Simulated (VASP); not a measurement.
# TiSi2: molecular dynamics, part 2 of 3

How do the atoms of TiSi2 move at these temperatures? The start is a computed cell from the Materials Project.

VASP 6.6.1, plane waves and PAW; the level of theory is named at each step.

So far. Step 2 (Relax the host): The run ended after 4 ionic steps, 0.011 eV below its first step, once forces and stress met EDIFFG = -0.02.

### Step 3. Molecular dynamics

This step: molecular dynamics on a force field learned on the fly from PBEsol, most frames from the fitted field; plane waves and PAW (Ti, Si) (VASP 6.6.1).

System of this step: TiSi2. It takes space group Fddd (No. 70, orthorhombic). The conventional cell has a = 4.748 Å, b = 8.159 Å, c = 8.550 Å, α = 90.00°, β = 90.00°, γ = 90.00°. Nearest to Ti lie 10 Si at 2.55 to 2.75 Å. Nearest to Si lie 5 Si at 2.52 to 2.77 Å and 5 Ti at 2.55 to 2.75 Å. Farther neighbours are not listed.

Few k-points, a looser threshold and, at fixed cell, a modest cutoff make many steps affordable, at some cost in the accuracy of forces and more in that of pressure. The electronic smearing is set to the highest ionic temperature of the stage, and to no less than 300 K.

The input, INCAR:

```
SYSTEM = TiSi2
PREC = Normal
ENCUT = 220
EDIFF = 1E-04
NELM = 120
ISMEAR = -1
SIGMA = 0.0603
LREAL = Auto
ALGO = VeryFast
GGA = PS
NBANDS = 72
LASPH = .TRUE.
LWAVE = .FALSE.
LCHARG = .FALSE.
NCORE = 4
IBRION = 0
NSW = 1250
POTIM = 2
TEBEG = 700
TEEND = 700
ISYM = 0
ISIF = 2
NELMIN = 4
MAXMIX = 40
NBLOCK = 1
RANDOM_SEED = 291780 0 0
NWRITE = 1
MDALGO = 5
CSVR_PERIOD = 20
ML_LMLFF = .TRUE.
ML_MODE = train
```

The input, POSCAR:

```
TiSi2
1.0
    0.0000000000      4.0793105296      4.2750034147
    4.7476752712      0.0000000000      8.5500068294
    4.7476752712      8.1586210592      0.0000000000
Ti Si
8 16
Direct
    0.7500000000      0.3750000000      0.3750000000
    0.7500000000      0.3750000000      0.8750000000
    0.7500000000      0.8750000000      0.3750000000
    0.7500000000      0.8750000000      0.8750000000
    0.5000000000      0.2500000000      0.2500000000
    0.5000000000      0.2500000000      0.7500000000
    0.5000000000      0.7500000000      0.2500000000
    0.5000000000      0.7500000000      0.7500000000
    0.4125092771      0.0437453615      0.2062546386
    0.4125092771      0.0437453615      0.7062546386
    0.4125092771      0.5437453614      0.2062546385
    0.4125092771      0.5437453615      0.7062546386
    0.0874907229      0.2062546386      0.0437453614
    0.0874907229      0.2062546385      0.5437453614
    0.0874907229      0.7062546386      0.0437453614
    0.0874907229      0.7062546386      0.5437453614
    0.1625092771      0.4187453614      0.0812546385
    0.1625092771      0.4187453615      0.5812546386
    0.1625092771      0.9187453614      0.0812546385
    0.1625092771      0.9187453614      0.5812546385
    0.8374907229      0.0812546386      0.4187453614
    0.8374907229      0.0812546385      0.9187453614
    0.8374907229      0.5812546386      0.4187453614
    0.8374907229      0.5812546386      0.9187453614
```

The input, KPOINTS:

```
Automatic mesh
0
Gamma
2 2 2
0 0 0
```

The projector-augmented-wave data sets are Ti and Si (PBE family, release 64).

On the command line:

```bash
> mpirun -np 4 vasp_std
```

What it wrote:

```text
[banner, memory and clock lines left out]
running    4 mpi-ranks, on    1 nodes
 distrk:  each k-point on    4 cores,    1 groups
 distr:  one band on    4 cores,    1 groups

 POSCAR found type information on POSCAR TiSi
 POSCAR found :  2 types and      24 ions
 [... a notice as in an earlier step ...]

 LDA part: xc-table for (Slater+PW92), standard interpolation
 Machine learning feature enabled
 Passing communicator to machine learning
 Initializing machine learning...
 - Setting up shared memory
 - Starting setup for ML_MODE = train
 - No ML_AB file present, starting from scratch
 - Set file names and create output files
 - Determine present atom types
 - Setting up force field parameters
 - Estimating memory consumption
 - Allocating main work arrays
 - Preparing memory for new training data
 - Preparing spherical harmonics calculator
 Completed machine learning initialization
 POSCAR, INCAR and KPOINTS ok, starting setup
 FFT: planning ... GRIDC
 FFT: planning ... GRID_SOFT
 FFT: planning ... GRID
 WAVECAR not read
 entering main loop
       N       E                     dE             d eps       ncg     rms          rms(c)
RMM:   1     0.265073618829E+03    0.26507E+03   -0.14559E+04   576   0.488E+02
RMM:   2    -0.673229765442E+02   -0.33240E+03   -0.31384E+03   576   0.141E+02
RMM:   3    -0.142027794400E+03   -0.74705E+02   -0.70570E+02   576   0.643E+01
RMM:   4    -0.170985413658E+03   -0.28958E+02   -0.22883E+02   576   0.533E+01
RMM:   5    -0.180594815901E+03   -0.96094E+01   -0.91760E+01   576   0.274E+01
RMM:   6    -0.185130919840E+03   -0.45361E+01   -0.37100E+01   576   0.215E+01
RMM:   7    -0.186760058762E+03   -0.16291E+01   -0.15433E+01   576   0.108E+01
RMM:   8    -0.187519456251E+03   -0.75940E+00   -0.63367E+00   576   0.839E+00
RMM:   9    -0.187969585611E+03   -0.45013E+00   -0.43389E+00  1289   0.417E+00
RMM:  10    -0.188013183281E+03   -0.43598E-01   -0.31407E-01  1290   0.102E+00
RMM:  11    -0.188018014171E+03   -0.48309E-02   -0.38039E-02  1241   0.474E-01
RMM:  12    -0.188018826849E+03   -0.81268E-03   -0.77508E-03  1126   0.171E-01    0.516E+01
RMM:  13    -0.176960270751E+03    0.11059E+02   -0.11162E+02  1946   0.315E+01    0.154E+01
RMM:  14    -0.175022810128E+03    0.19375E+01   -0.27282E+01  1934   0.154E+01    0.155E+01
RMM:  15    -0.174041027298E+03    0.98178E+00   -0.53807E+00  1644   0.768E+00    0.147E+00
RMM:  16    -0.174015761043E+03    0.25266E-01   -0.18081E-01  1197   0.150E+00    0.780E-01
RMM:  17    -0.174015364585E+03    0.39646E-03   -0.44277E-02  1152   0.553E-01    0.777E-01
RMM:  18    -0.174014235290E+03    0.11293E-02   -0.73197E-03  1156   0.300E-01    0.407E-01
RMM:  19    -0.174012987604E+03    0.12477E-02   -0.30966E-03  1152   0.199E-01    0.261E-01
RMM:  20    -0.174012153896E+03    0.83371E-03   -0.24295E-03  1161   0.158E-01    0.148E-01
RMM:  21    -0.174012189424E+03   -0.35528E-04   -0.24425E-03  1127   0.120E-01    0.491E-02
RMM:  22    -0.174012207381E+03   -0.17957E-04   -0.51786E-04   953   0.673E-02
      1 T=   781. E= -.17169034E+03 F= -.17401221E+03 E0= -.17395530E+03  EK= 0.23219E+01 SP= 0.00E+00 SK= 0.00E+00
 bond charge predicted
       N       E                     dE             d eps       ncg     rms          rms(c)
RMM:   1    -0.173975724364E+03    0.36465E-01   -0.17904E+00  1152   0.362E+00    0.806E-01
RMM:   2    -0.173985834140E+03   -0.10110E-01   -0.13630E-01  1152   0.131E+00    0.437E-01
RMM:   3    -0.173987317123E+03   -0.14830E-02   -0.36212E-02  1155   0.671E-01    0.380E-01
RMM:   4    -0.173985949277E+03    0.13678E-02   -0.94685E-03  1162   0.376E-01    0.260E-01
RMM:   5    -0.173985622466E+03    0.32681E-03   -0.33198E-03  1188   0.188E-01    0.156E-01
RMM:   6    -0.173985607504E+03    0.14962E-04   -0.14697E-03  1156   0.123E-01    0.807E-02
RMM:   7    -0.173985529909E+03    0.77595E-04   -0.38596E-04   936   0.791E-02
      2 T=   771. E= -.17169197E+03 F= -.17398553E+03 E0= -.17392908E+03  EK= 0.22936E+01 SP= 0.00E+00 SK= 0.00E+00
[... from here on, the cycles between the ionic steps are left out ...]
     21 T=   422. E= -.17072314E+03 F= -.17197854E+03 E0= -.17197854E+03  EK= 0.12554E+01 SP= 0.00E+00 SK= 0.00E+00
     41 T=   865. E= -.16923138E+03 F= -.17180228E+03 E0= -.17180228E+03  EK= 0.25709E+01 SP= 0.00E+00 SK= 0.00E+00
     61 T=   713. E= -.17006156E+03 F= -.17218100E+03 E0= -.17218100E+03  EK= 0.21194E+01 SP= 0.00E+00 SK= 0.00E+00
     81 T=   783. E= -.16892570E+03 F= -.17125482E+03 E0= -.17125482E+03  EK= 0.23291E+01 SP= 0.00E+00 SK= 0.00E+00
    101 T=   809. E= -.16967259E+03 F= -.17207759E+03 E0= -.17207759E+03  EK= 0.24050E+01 SP= 0.00E+00 SK= 0.00E+00
    121 T=   924. E= -.16923415E+03 F= -.17198192E+03 E0= -.17198192E+03  EK= 0.27478E+01 SP= 0.00E+00 SK= 0.00E+00
    141 T=   735. E= -.16911223E+03 F= -.17129605E+03 E0= -.17129605E+03  EK= 0.21838E+01 SP= 0.00E+00 SK= 0.00E+00
    161 T=   760. E= -.16941328E+03 F= -.17167361E+03 E0= -.17167361E+03  EK= 0.22603E+01 SP= 0.00E+00 SK= 0.00E+00
    181 T=   918. E= -.16925121E+03 F= -.17198127E+03 E0= -.17198127E+03  EK= 0.27301E+01 SP= 0.00E+00 SK= 0.00E+00
    201 T=   905. E= -.16914278E+03 F= -.17183332E+03 E0= -.17183332E+03  EK= 0.26905E+01 SP= 0.00E+00 SK= 0.00E+00
    221 T=   691. E= -.17017483E+03 F= -.17223016E+03 E0= -.17223016E+03  EK= 0.20553E+01 SP= 0.00E+00 SK= 0.00E+00
    241 T=   766. E= -.16944652E+03 F= -.17172254E+03 E0= -.17172254E+03  EK= 0.22760E+01 SP= 0.00E+00 SK= 0.00E+00
    261 T=   857. E= -.16968073E+03 F= -.17222967E+03 E0= -.17222967E+03  EK= 0.25489E+01 SP= 0.00E+00 SK= 0.00E+00
    281 T=   591. E= -.17000980E+03 F= -.17176652E+03 E0= -.17176652E+03  EK= 0.17567E+01 SP= 0.00E+00 SK= 0.00E+00
    301 T=   821. E= -.16986221E+03 F= -.17230277E+03 E0= -.17230277E+03  EK= 0.24406E+01 SP= 0.00E+00 SK= 0.00E+00
    321 T=   953. E= -.16863876E+03 F= -.17147186E+03 E0= -.17147186E+03  EK= 0.28331E+01 SP= 0.00E+00 SK= 0.00E+00
    341 T=   718. E= -.16909642E+03 F= -.17123217E+03 E0= -.17123217E+03  EK= 0.21357E+01 SP= 0.00E+00 SK= 0.00E+00
    361 T=  1000. E= -.16930424E+03 F= -.17227654E+03 E0= -.17227654E+03  EK= 0.29723E+01 SP= 0.00E+00 SK= 0.00E+00
    381 T=   613. E= -.16983812E+03 F= -.17166141E+03 E0= -.17166141E+03  EK= 0.18233E+01 SP= 0.00E+00 SK= 0.00E+00
    401 T=   784. E= -.16946794E+03 F= -.17180024E+03 E0= -.17174762E+03  EK= 0.23323E+01 SP= 0.00E+00 SK= 0.00E+00
    421 T=   835. E= -.16945567E+03 F= -.17193945E+03 E0= -.17193945E+03  EK= 0.24838E+01 SP= 0.00E+00 SK= 0.00E+00
    441 T=   916. E= -.16921173E+03 F= -.17193370E+03 E0= -.17193370E+03  EK= 0.27220E+01 SP= 0.00E+00 SK= 0.00E+00
    461 T=   704. E= -.16913840E+03 F= -.17123104E+03 E0= -.17123104E+03  EK= 0.20926E+01 SP= 0.00E+00 SK= 0.00E+00
    481 T=  1071. E= -.16893338E+03 F= -.17211838E+03 E0= -.17211838E+03  EK= 0.31850E+01 SP= 0.00E+00 SK= 0.00E+00
    501 T=   678. E= -.17029844E+03 F= -.17231281E+03 E0= -.17231281E+03  EK= 0.20144E+01 SP= 0.00E+00 SK= 0.00E+00
    521 T=   723. E= -.17011083E+03 F= -.17226001E+03 E0= -.17226001E+03  EK= 0.21492E+01 SP= 0.00E+00 SK= 0.00E+00
    541 T=   741. E= -.17018284E+03 F= -.17238505E+03 E0= -.17238505E+03  EK= 0.22022E+01 SP= 0.00E+00 SK= 0.00E+00
    561 T=   876. E= -.16952317E+03 F= -.17212719E+03 E0= -.17212719E+03  EK= 0.26040E+01 SP= 0.00E+00 SK= 0.00E+00
    581 T=   622. E= -.17001062E+03 F= -.17185843E+03 E0= -.17185843E+03  EK= 0.18478E+01 SP= 0.00E+00 SK= 0.00E+00
    601 T=   604. E= -.17037860E+03 F= -.17217571E+03 E0= -.17217571E+03  EK= 0.17971E+01 SP= 0.00E+00 SK= 0.00E+00
    621 T=   940. E= -.16936743E+03 F= -.17216343E+03 E0= -.17216343E+03  EK= 0.27960E+01 SP= 0.00E+00 SK= 0.00E+00
    641 T=   822. E= -.16921205E+03 F= -.17165611E+03 E0= -.17165611E+03  EK= 0.24441E+01 SP= 0.00E+00 SK= 0.00E+00
    661 T=   915. E= -.16949782E+03 F= -.17221711E+03 E0= -.17221711E+03  EK= 0.27193E+01 SP= 0.00E+00 SK= 0.00E+00
    681 T=   749. E= -.16994476E+03 F= -.17217178E+03 E0= -.17217178E+03  EK= 0.22270E+01 SP= 0.00E+00 SK= 0.00E+00
    701 T=   756. E= -.17017292E+03 F= -.17241937E+03 E0= -.17241937E+03  EK= 0.22464E+01 SP= 0.00E+00 SK= 0.00E+00
    721 T=   724. E= -.16995923E+03 F= -.17211259E+03 E0= -.17211259E+03  EK= 0.21534E+01 SP= 0.00E+00 SK= 0.00E+00
    741 T=   783. E= -.17016399E+03 F= -.17249085E+03 E0= -.17249085E+03  EK= 0.23269E+01 SP= 0.00E+00 SK= 0.00E+00
    761 T=   764. E= -.17015172E+03 F= -.17242253E+03 E0= -.17242253E+03  EK= 0.22708E+01 SP= 0.00E+00 SK= 0.00E+00
    781 T=   676. E= -.17033454E+03 F= -.17234465E+03 E0= -.17234465E+03  EK= 0.20101E+01 SP= 0.00E+00 SK= 0.00E+00
    801 T=   642. E= -.17059444E+03 F= -.17250373E+03 E0= -.17250373E+03  EK= 0.19093E+01 SP= 0.00E+00 SK= 0.00E+00
    821 T=   559. E= -.17060858E+03 F= -.17226998E+03 E0= -.17226998E+03  EK= 0.16614E+01 SP= 0.00E+00 SK= 0.00E+00
    841 T=   708. E= -.17066509E+03 F= -.17276906E+03 E0= -.17276906E+03  EK= 0.21040E+01 SP= 0.00E+00 SK= 0.00E+00
    861 T=   906. E= -.16948824E+03 F= -.17218280E+03 E0= -.17218280E+03  EK= 0.26946E+01 SP= 0.00E+00 SK= 0.00E+00
    881 T=   759. E= -.16979332E+03 F= -.17204864E+03 E0= -.17204864E+03  EK= 0.22553E+01 SP= 0.00E+00 SK= 0.00E+00
    901 T=   657. E= -.17063304E+03 F= -.17258774E+03 E0= -.17258774E+03  EK= 0.19547E+01 SP= 0.00E+00 SK= 0.00E+00
    921 T=   652. E= -.17010408E+03 F= -.17204149E+03 E0= -.17204149E+03  EK= 0.19374E+01 SP= 0.00E+00 SK= 0.00E+00
    941 T=  1017. E= -.16892918E+03 F= -.17195199E+03 E0= -.17195199E+03  EK= 0.30228E+01 SP= 0.00E+00 SK= 0.00E+00
    961 T=   832. E= -.16918281E+03 F= -.17165523E+03 E0= -.17165523E+03  EK= 0.24724E+01 SP= 0.00E+00 SK= 0.00E+00
    981 T=   930. E= -.16942965E+03 F= -.17219549E+03 E0= -.17219549E+03  EK= 0.27658E+01 SP= 0.00E+00 SK= 0.00E+00
   1001 T=  1108. E= -.16814734E+03 F= -.17144071E+03 E0= -.17144071E+03  EK= 0.32934E+01 SP= 0.00E+00 SK= 0.00E+00
   1021 T=   986. E= -.16939173E+03 F= -.17232189E+03 E0= -.17232189E+03  EK= 0.29302E+01 SP= 0.00E+00 SK= 0.00E+00
   1041 T=   678. E= -.17056682E+03 F= -.17258172E+03 E0= -.17258172E+03  EK= 0.20149E+01 SP= 0.00E+00 SK= 0.00E+00
   1061 T=   693. E= -.16968423E+03 F= -.17174530E+03 E0= -.17174530E+03  EK= 0.20611E+01 SP= 0.00E+00 SK= 0.00E+00
   1081 T=   684. E= -.16992109E+03 F= -.17195477E+03 E0= -.17195477E+03  EK= 0.20337E+01 SP= 0.00E+00 SK= 0.00E+00
   1101 T=   682. E= -.16968191E+03 F= -.17170943E+03 E0= -.17170943E+03  EK= 0.20275E+01 SP= 0.00E+00 SK= 0.00E+00
   1121 T=   814. E= -.16902057E+03 F= -.17144182E+03 E0= -.17144182E+03  EK= 0.24212E+01 SP= 0.00E+00 SK= 0.00E+00
   1141 T=   568. E= -.16921510E+03 F= -.17090235E+03 E0= -.17090235E+03  EK= 0.16872E+01 SP= 0.00E+00 SK= 0.00E+00
   1161 T=   629. E= -.16984135E+03 F= -.17171157E+03 E0= -.17171157E+03  EK= 0.18702E+01 SP= 0.00E+00 SK= 0.00E+00
   1181 T=   694. E= -.16960817E+03 F= -.17167044E+03 E0= -.17167044E+03  EK= 0.20623E+01 SP= 0.00E+00 SK= 0.00E+00
   1201 T=   817. E= -.16960678E+03 F= -.17203456E+03 E0= -.17203456E+03  EK= 0.24278E+01 SP= 0.00E+00 SK= 0.00E+00
   1221 T=   655. E= -.17005602E+03 F= -.17200261E+03 E0= -.17200261E+03  EK= 0.19466E+01 SP= 0.00E+00 SK= 0.00E+00
   1241 T=   646. E= -.16993743E+03 F= -.17185688E+03 E0= -.17185688E+03  EK= 0.19194E+01 SP= 0.00E+00 SK= 0.00E+00
   1249 T=   830. E= -.16995139E+03 F= -.17241887E+03 E0= -.17241887E+03  EK= 0.24675E+01 SP= 0.00E+00 SK= 0.00E+00
   1250 T=   760. E= -.17013070E+03 F= -.17239102E+03 E0= -.17239102E+03  EK= 0.22603E+01 SP= 0.00E+00 SK= 0.00E+00
```

Run time: 7.8 min. Hardware: 4 MPI ranks of Intel Xeon 6975P-C (Granite Rapids), shared host; peak memory 4.1 GiB; 23 min of CPU time.

[end of part 2 of 3]

[Lines on the potential files, build, host, timing and source positions are cut from VASP's logs without a mark.]

[Logs are printed without paths, hosts, clocks, repeated set-up lines and the standing remarks that a program may print on its own settings, such as how far it seeks lower states.]

[Hosts, paths, dates, database ids (printed as entryN), source tags and the programs' standing remarks are cut or masked in the printed files.]

[Runs that stopped without an error message from VASP are left out.]
